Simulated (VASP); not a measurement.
# EuAl2Ge2 (P-3m1) in VASP: single point with LDA+U

Aim: the single point of EuAl2Ge2 with LDA+U.

Program: VASP 6.6.1. These are calculated values, not measurements. Logs are shortened: lines on timing, memory, paths and dates and some standing lists are left out, and cuts for length are marked.

### Step 1. The cell of the first run

The structure is trigonal, space group P-3m1 (No. 164). Conventional cell: a = 4.214 Å, b = 4.214 Å, c = 7.320 Å, α = 90.00°, β = 90.00°, γ = 120.00°. Within 4.3 Å of Eu (site symmetry -3m) lie 6 Ge at 3.13 Å and 6 Al at 3.60 Å and 6 Eu at 4.21 Å. Within 3.3 Å of Al (site symmetry 3m) lie 4 Ge at 2.53 to 2.71 Å and 3 Al at 3.17 Å. Within 3.3 Å of Ge (site symmetry 3m) lie 4 Al at 2.53 to 2.71 Å and 3 Eu at 3.13 Å.

### Step 2. Single point, LDA+U, collinear spin, ferromagnetic start

Contents of INCAR:

```
SYSTEM = EuAl2Ge2
ALGO = Normal
EDIFF = 1E-6
ENCUT = 520
GGA = CA
ISIF = 2
ISMEAR = -1
ISPIN = 2
KPAR = 4
LASPH = .TRUE.
LCHARG = .TRUE.
LDAU = .TRUE.
LDAUJ = 0 0 0
LDAUL = 3 -1 -1
LDAUPRINT = 1
LDAUTYPE = 2
LDAUU = 6 0 0
LMAXMIX = 6
LORBIT = 11
LREAL = .FALSE.
LVHAR = .TRUE.
LWAVE = .FALSE.
MAGMOM = 7.57 -0.01 -0.01 -0.02 -0.02
NBANDS = 38
NELECT = 50.6
NELM = 150
PREC = Accurate
SIGMA = 0.1
```

Contents of KPOINTS:

```
k-points
0
G
  12 12 6
  0 0 0
```

Contents of POSCAR:

```
EuAl2Ge2
1.0
    4.2140000000      0.0000000000      0.0000000000
   -2.1070000000      3.6494310515      0.0000000000
    0.0000000000      0.0000000000      7.3200000000
Eu Al Ge
1 2 2
Direct
    0.0000000000      0.0000000000      0.0000000000
    0.3333333333      0.6666666667      0.6383000000
    0.6666666667      0.3333333333      0.3617000000
    0.3333333333      0.6666666667      0.2684000000
    0.6666666667      0.3333333333      0.7316000000
```

Potentials or basis: VASP PAW PBE potentials, release 64 (Eu, Al, Ge_d).

Run with:

```
> cat potpaw_PBE.64/Eu/POTCAR potpaw_PBE.64/Al/POTCAR potpaw_PBE.64/Ge_d/POTCAR > POTCAR
> mpirun -np 4 vasp_std > vasp.out
```

OUTCAR:

```text
SYSTEM = EuAl2Ge2
   EDIFF = 1E-6
   ENCUT = 520
   GGA = CA
   ISIF = 2
   ISMEAR = -1
   ISPIN = 2
   LASPH = .TRUE.
   LORBIT = 11
   LREAL = .FALSE.
   NELECT = 50.6
   NELM = 150
   PREC = Accurate

 ion  position               nearest neighbor table
   1  0.000  0.000  0.000-   4 3.13   5 3.13   4 3.13   5 3.13   5 3.13   4 3.13
   2  0.333  0.667  0.638-   5 2.53   5 2.53   5 2.53   4 2.71   3 3.17   3 3.17   3 3.17
   3  0.667  0.333  0.362-   4 2.53   4 2.53   4 2.53   5 2.71   2 3.17   2 3.17   2 3.17
   4  0.333  0.667  0.268-   3 2.53   3 2.53   3 2.53   2 2.71   1 3.13   1 3.13   1 3.13
   5  0.667  0.333  0.732-   2 2.53   2 2.53   2 2.53   3 2.71   1 3.13   1 3.13   1 3.13

  LATTYP: Found a hexagonal cell.
 ALAT       =     4.2140000000
 C/A-ratio  =     1.7370669198

  Lattice vectors:

 A1 = (   4.2140000000,   0.0000000000,   0.0000000000)
 A2 = (  -2.1070000000,   3.6494310515,   0.0000000000)
 A3 = (   0.0000000000,   0.0000000000,   7.3200000000)

Analysis of symmetry for initial positions (statically):
=====================================================================
 Subroutine PRICEL returns:
 Original cell was already a primitive cell.

 Routine SETGRP: Setting up the symmetry group for a
 hexagonal supercell.

 Subroutine GETGRP returns: Found 12 space group operations
 (whereof 12 operations were pure point group operations)
 out of a pool of 24 trial point group operations.

The static configuration has the point symmetry D_3d.

Analysis of symmetry for dynamics (positions and initial velocities):
=====================================================================
 Subroutine PRICEL returns:
 Original cell was already a primitive cell.

 Routine SETGRP: Setting up the symmetry group for a
 hexagonal supercell.

 Subroutine GETGRP returns: Found 12 space group operations
 (whereof 12 operations were pure point group operations)
 out of a pool of 24 trial point group operations.

The dynamic configuration has the point symmetry D_3d.

Analysis of structural, dynamic, and magnetic symmetry:
=====================================================================
 Subroutine PRICEL returns:
 Original cell was already a primitive cell.

 Routine SETGRP: Setting up the symmetry group for a
 hexagonal supercell.

 Subroutine GETGRP returns: Found 12 space group operations
 (whereof 12 operations were pure point group operations)
 out of a pool of 24 trial point group operations.

The overall configuration has the point symmetry D_3d.

 Subroutine INISYM returns: Found 12 space group operations
 (whereof 12 operations are pure point group operations),
 and found     1 'primitive' translations

----------------------------------------------------------------------------------------

                                     Primitive cell
[... 145 lines left out ...]
 -0.0000  0.9642  0.0000 -0.0000  0.0044  0.0000 -0.0000
 -0.0000  0.0000  0.9696 -0.0000  0.0000  0.0044  0.0000
 -0.0055 -0.0000 -0.0000  0.9695  0.0000 -0.0000 -0.0000
 -0.0000  0.0044  0.0000  0.0000  0.9696  0.0000 -0.0000
  0.0000  0.0000  0.0044 -0.0000  0.0000  0.9642 -0.0000
 -0.0000 -0.0000  0.0000 -0.0000 -0.0000 -0.0000  0.9745

spin component  2

  0.0007 -0.0000 -0.0000  0.0005  0.0000 -0.0000  0.0000
 -0.0000  0.0017 -0.0000  0.0000 -0.0002 -0.0000  0.0000
 -0.0000 -0.0000  0.0009 -0.0000  0.0000 -0.0002 -0.0000
  0.0005  0.0000 -0.0000  0.0007  0.0000 -0.0000  0.0000
  0.0000 -0.0002  0.0000  0.0000  0.0009 -0.0000 -0.0000
 -0.0000 -0.0000 -0.0002 -0.0000 -0.0000  0.0017  0.0000
  0.0000  0.0000 -0.0000  0.0000 -0.0000  0.0000  0.0006

 occupancies and eigenvectors

  o =  0.0002  v =  0.0000  0.0000  0.0000  0.0000  0.0000  0.0000  0.0000 -0.7051 -0.0000 -0.0000  0.7091  0.0000  0.0000 -0.0000      0.0000  0.0000  0.0000  0.0000  0.0000  0.0000  0.0000  0.0000  0.0000  0.0000  0.0000  0.0000  0.0000  0.0000
  o =  0.0006  v =  0.0000  0.0000  0.0000  0.0000  0.0000  0.0000  0.0000  0.0000 -0.0000 -0.0000  0.0000 -0.0000 -0.0000 -1.0000      0.0000  0.0000  0.0000  0.0000  0.0000  0.0000  0.0000  0.0000  0.0000  0.0000  0.0000  0.0000  0.0000  0.0000
  o =  0.0009  v =  0.0000  0.0000  0.0000  0.0000  0.0000  0.0000  0.0000  0.0000 -0.0000  0.9712  0.0000 -0.0000  0.2382 -0.0000      0.0000  0.0000  0.0000  0.0000  0.0000  0.0000  0.0000  0.0000  0.0000  0.0000  0.0000  0.0000  0.0000  0.0000
  o =  0.0009  v =  0.0000  0.0000  0.0000  0.0000  0.0000  0.0000  0.0000  0.0000 -0.2382 -0.0000  0.0000 -0.9712 -0.0000  0.0000      0.0000  0.0000  0.0000  0.0000  0.0000  0.0000  0.0000  0.0000  0.0000  0.0000  0.0000  0.0000  0.0000  0.0000
  o =  0.0013  v =  0.0000  0.0000  0.0000  0.0000  0.0000  0.0000  0.0000  0.7091 -0.0000 -0.0000  0.7051  0.0000  0.0000  0.0000      0.0000  0.0000  0.0000  0.0000  0.0000  0.0000  0.0000  0.0000  0.0000  0.0000  0.0000  0.0000  0.0000  0.0000
  o =  0.0018  v =  0.0000  0.0000  0.0000  0.0000  0.0000  0.0000  0.0000 -0.0000  0.0124 -0.2381 -0.0000 -0.0030  0.9711  0.0000      0.0000  0.0000  0.0000  0.0000  0.0000  0.0000  0.0000  0.0000  0.0000  0.0000  0.0000  0.0000  0.0000  0.0000
  o =  0.0018  v =  0.0000  0.0000  0.0000  0.0000  0.0000  0.0000  0.0000  0.0000  0.9711  0.0030  0.0000 -0.2381 -0.0124  0.0000      0.0000  0.0000  0.0000  0.0000  0.0000  0.0000  0.0000  0.0000  0.0000  0.0000  0.0000  0.0000  0.0000  0.0000
  o =  0.9617  v =  0.0000 -0.0000 -0.4878  0.0000  0.0000  0.8729  0.0000  0.0000  0.0000  0.0000  0.0000  0.0000  0.0000  0.0000      0.0000  0.0000  0.0000  0.0000  0.0000  0.0000  0.0000  0.0000  0.0000  0.0000  0.0000  0.0000  0.0000  0.0000
  o =  0.9617  v =  0.0000  0.8729 -0.0000  0.0000 -0.4878  0.0000 -0.0000  0.0000  0.0000  0.0000  0.0000  0.0000  0.0000  0.0000      0.0000  0.0000  0.0000  0.0000  0.0000  0.0000  0.0000  0.0000  0.0000  0.0000  0.0000  0.0000  0.0000  0.0000
  o =  0.9629  v =  0.7709 -0.0000  0.0000  0.6370  0.0000 -0.0000  0.0000  0.0000  0.0000  0.0000  0.0000  0.0000  0.0000  0.0000      0.0000  0.0000  0.0000  0.0000  0.0000  0.0000  0.0000  0.0000  0.0000  0.0000  0.0000  0.0000  0.0000  0.0000
  o =  0.9720  v = -0.0000  0.0000  0.8729 -0.0000  0.0000  0.4878 -0.0000  0.0000  0.0000  0.0000  0.0000  0.0000  0.0000  0.0000      0.0000  0.0000  0.0000  0.0000  0.0000  0.0000  0.0000  0.0000  0.0000  0.0000  0.0000  0.0000  0.0000  0.0000
  o =  0.9720  v = -0.0000  0.4878 -0.0000 -0.0000  0.8729 -0.0000  0.0000  0.0000  0.0000  0.0000  0.0000  0.0000  0.0000  0.0000      0.0000  0.0000  0.0000  0.0000  0.0000  0.0000  0.0000  0.0000  0.0000  0.0000  0.0000  0.0000  0.0000  0.0000
  o =  0.9740  v =  0.6370  0.0000  0.0000 -0.7709  0.0000  0.0000  0.0000  0.0000  0.0000  0.0000  0.0000  0.0000  0.0000  0.0000      0.0000  0.0000  0.0000  0.0000  0.0000  0.0000  0.0000  0.0000  0.0000  0.0000  0.0000  0.0000  0.0000  0.0000
  o =  0.9745  v =  0.0000  0.0000 -0.0000 -0.0000  0.0000 -0.0000 -1.0000  0.0000  0.0000  0.0000  0.0000  0.0000  0.0000  0.0000      0.0000  0.0000  0.0000  0.0000  0.0000  0.0000  0.0000  0.0000  0.0000  0.0000  0.0000  0.0000  0.0000  0.0000

 number of electron      50.5999992 magnetization       6.9447828

 Free energy of the ion-electron system (eV)
  ---------------------------------------------------
  ext. energy  EPLUGINS =         0.00000000
  ---------------------------------------------------
  free energy    TOTEN  =       -33.50064311 eV

  energy without entropy =      -33.45531953  energy(sigma->0) =      -33.47798132

 E-fermi :   4.2901     XC(G=0): -10.1270

 val. band max:        4.2614314863   @ k =   0.0000   0.0000   0.1667
 cond. band min:       4.2927532386   @ k =   0.0000   0.0000   0.1667
 fundamental gap:      0.0313217523
 Fermi energy:         4.2900919791

 spin component 1

 k-point     1 :       0.0000    0.0000    0.0000
  band No.  band energies     occupation
      1     -35.2239      1.00000
      2     -19.2132      1.00000
      3     -19.2132      1.00000
      4     -19.2130      1.00000
      5     -19.2130      1.00000
      6     -19.2077      1.00000
[... 1913 lines left out ...]
     36      12.5915      0.00000
     37      13.0992      0.00000

 [... further k-points ...]

 [bands above 37 left out]

------------------------ aborting loop because EDIFF is reached ----------------------------------------

  FORCE on cell =-STRESS in cart. coord.  units (eV):
  Direction    XX          YY          ZZ          XY          YZ          ZX
  --------------------------------------------------------------------------------------
  -------------------------------------------------------------------------------------
  Total       -4.4976634     -4.4976634     -5.6905441      0.0000000      0.0000000      0.0000000
  in kB      -64.0127908    -64.0127908    -80.9904108      0.0000000      0.0000000      0.0000000
  external PRESSURE =     -69.6719974 kB  Pullay stress =       0.0000000 kB

 VOLUME and BASIS-vectors are now :
 -----------------------------------------------------------------------------
  energy-cutoff  :      520.00
  volume of cell :      112.57
      direct lattice vectors                 reciprocal lattice vectors
     4.214000000  0.000000000  0.000000000     0.237304224  0.137007658  0.000000000
    -2.107000000  3.649431052  0.000000000     0.000000000  0.274015315  0.000000000
     0.000000000  0.000000000  7.320000000     0.000000000  0.000000000  0.136612022

 POSITION                                       TOTAL-FORCE (eV/Angst)
 -----------------------------------------------------------------------------------
      0.00000      0.00000      0.00000         0.000000      0.000000      0.000000
     -0.00000      2.43295      4.67236        -0.000000     -0.000000     -0.356980
      2.10700      1.21648      2.64764         0.000000      0.000000      0.356980
     -0.00000      2.43295      1.96469        -0.000000      0.000000     -0.012488
      2.10700      1.21648      5.35531         0.000000     -0.000000      0.012488
 -----------------------------------------------------------------------------------
    total drift:                               -0.000000      0.000000      0.000000

  FREE ENERGIE OF THE ION-ELECTRON SYSTEM (eV)
  ---------------------------------------------------
  free  energy   TOTEN  =       -33.5006431113 eV

  energy  without entropy=      -33.4553195338  energy(sigma->0) =      -33.47798132

 total charge

# of ion       s       p       d       f       tot
--------------------------------------------------
    1        2.028   5.703   0.290   6.778  14.799
    2        0.398   0.339   0.000   0.000   0.736
    3        0.398   0.339   0.000   0.000   0.736
    4        1.133   1.330   9.985   0.000  12.449
    5        1.133   1.330   9.985   0.000  12.449
--------------------------------------------------
tot          5.089   9.042  20.261   6.778  41.170

 magnetization (x)

# of ion       s       p       d       f       tot
--------------------------------------------------
    1       -0.008  -0.088   0.048   6.764   6.715
    2       -0.002  -0.004   0.000   0.000  -0.007
    3       -0.002  -0.004   0.000   0.000  -0.007
    4       -0.006  -0.016   0.001   0.000  -0.020
    5       -0.006  -0.016   0.001   0.000  -0.020
--------------------------------------------------
tot         -0.024  -0.129   0.050   6.764   6.662
```

It took 7.8 min on 4 MPI ranks of AMD EPYC 7R43 (Zen 3), shared host; peak memory 0.68 GiB.

What came out:

| Property | Result |
| --- | --- |
| Free energy | -33.5006 eV |
| Largest force | 0.357 eV/Å |
| Net moment | 6.94 μB per cell |
| Site moments | Eu +6.71; Al -0.01; Ge -0.02 μB |
| Valence electrons inside the program's atomic spheres | Eu 14.80; Al 0.74; Ge 12.45 |

Forces on the atoms (eV/Å):
```
Eu   0.000  0.000  0.000
Al   0.000  0.000 -0.357
Al   0.000  0.000  0.357
Ge   0.000  0.000 -0.012
Ge   0.000  0.000  0.012
```

Levels at points of the mesh, in eV from the Fermi level:
Spin up:
| k point | band 26 | band 27 | band 28 | band 29 | band 30 | band 31 | band 32 | band 33 |
| --- | --- | --- | --- | --- | --- | --- | --- | --- |
| (0.00, 0.00, 0.00) | -0.86 | 0.43 | 0.81 | 0.81 | 1.34 | 1.42 | 2.33 | 2.51 |
| (0.50, 0.00, 0.00) | -0.87 | -0.84 | -0.81 | -0.75 | 0.17 | 2.32 | 2.96 | 3.79 |
| (0.00, 0.00, 0.50) | -0.26 | -0.26 | -0.23 | -0.23 | 0.60 | 2.23 | 2.23 | 2.23 |
| (0.50, 0.00, 0.50) | -0.86 | -0.84 | -0.22 | -0.06 | 0.51 | 1.12 | 2.23 | 2.33 |
Spin down:
```
           k point  band 18  band 19  band 20  band 21  band 22  band 23  band 24  band 25  band 26  band 27
(0.00, 0.00, 0.00)    -0.91    -0.91     0.41     0.58     0.58     1.07     1.78     2.38     2.88     2.88
(0.50, 0.00, 0.00)    -4.30    -1.93    -1.83    -1.62    -1.01     0.31     2.57     2.95     4.14     4.99
(0.00, 0.00, 0.50)    -1.78    -0.55    -0.55    -0.13    -0.13     0.62     2.11     2.52     2.52     4.36
(0.50, 0.00, 0.50)    -4.96    -2.10    -2.09    -0.51    -0.21     0.82     1.02     2.39     2.54     3.75
```

Eigenvalues of the final occupation matrices:
```tsv
site	spin	trace	eigenvalues
site 1 f	1	6.78	0.96 0.96 0.96 0.97 0.97 0.97 0.97
site 1 f	2	0.01	0.00 0.00 0.00 0.00 0.00 0.00 0.00
```

Caveat: the cell carries a net charge on a neutralising background, which shifts energy and pressure; the cell is charged against a uniform background, so pressure and absolute levels hang on convention; the PAW data sets were made with another functional, which shifts forces and pressure a little; spin-orbit coupling is left out, which moves the levels of the heavy elements. The state reached can hang on the start; a lower one may exist.
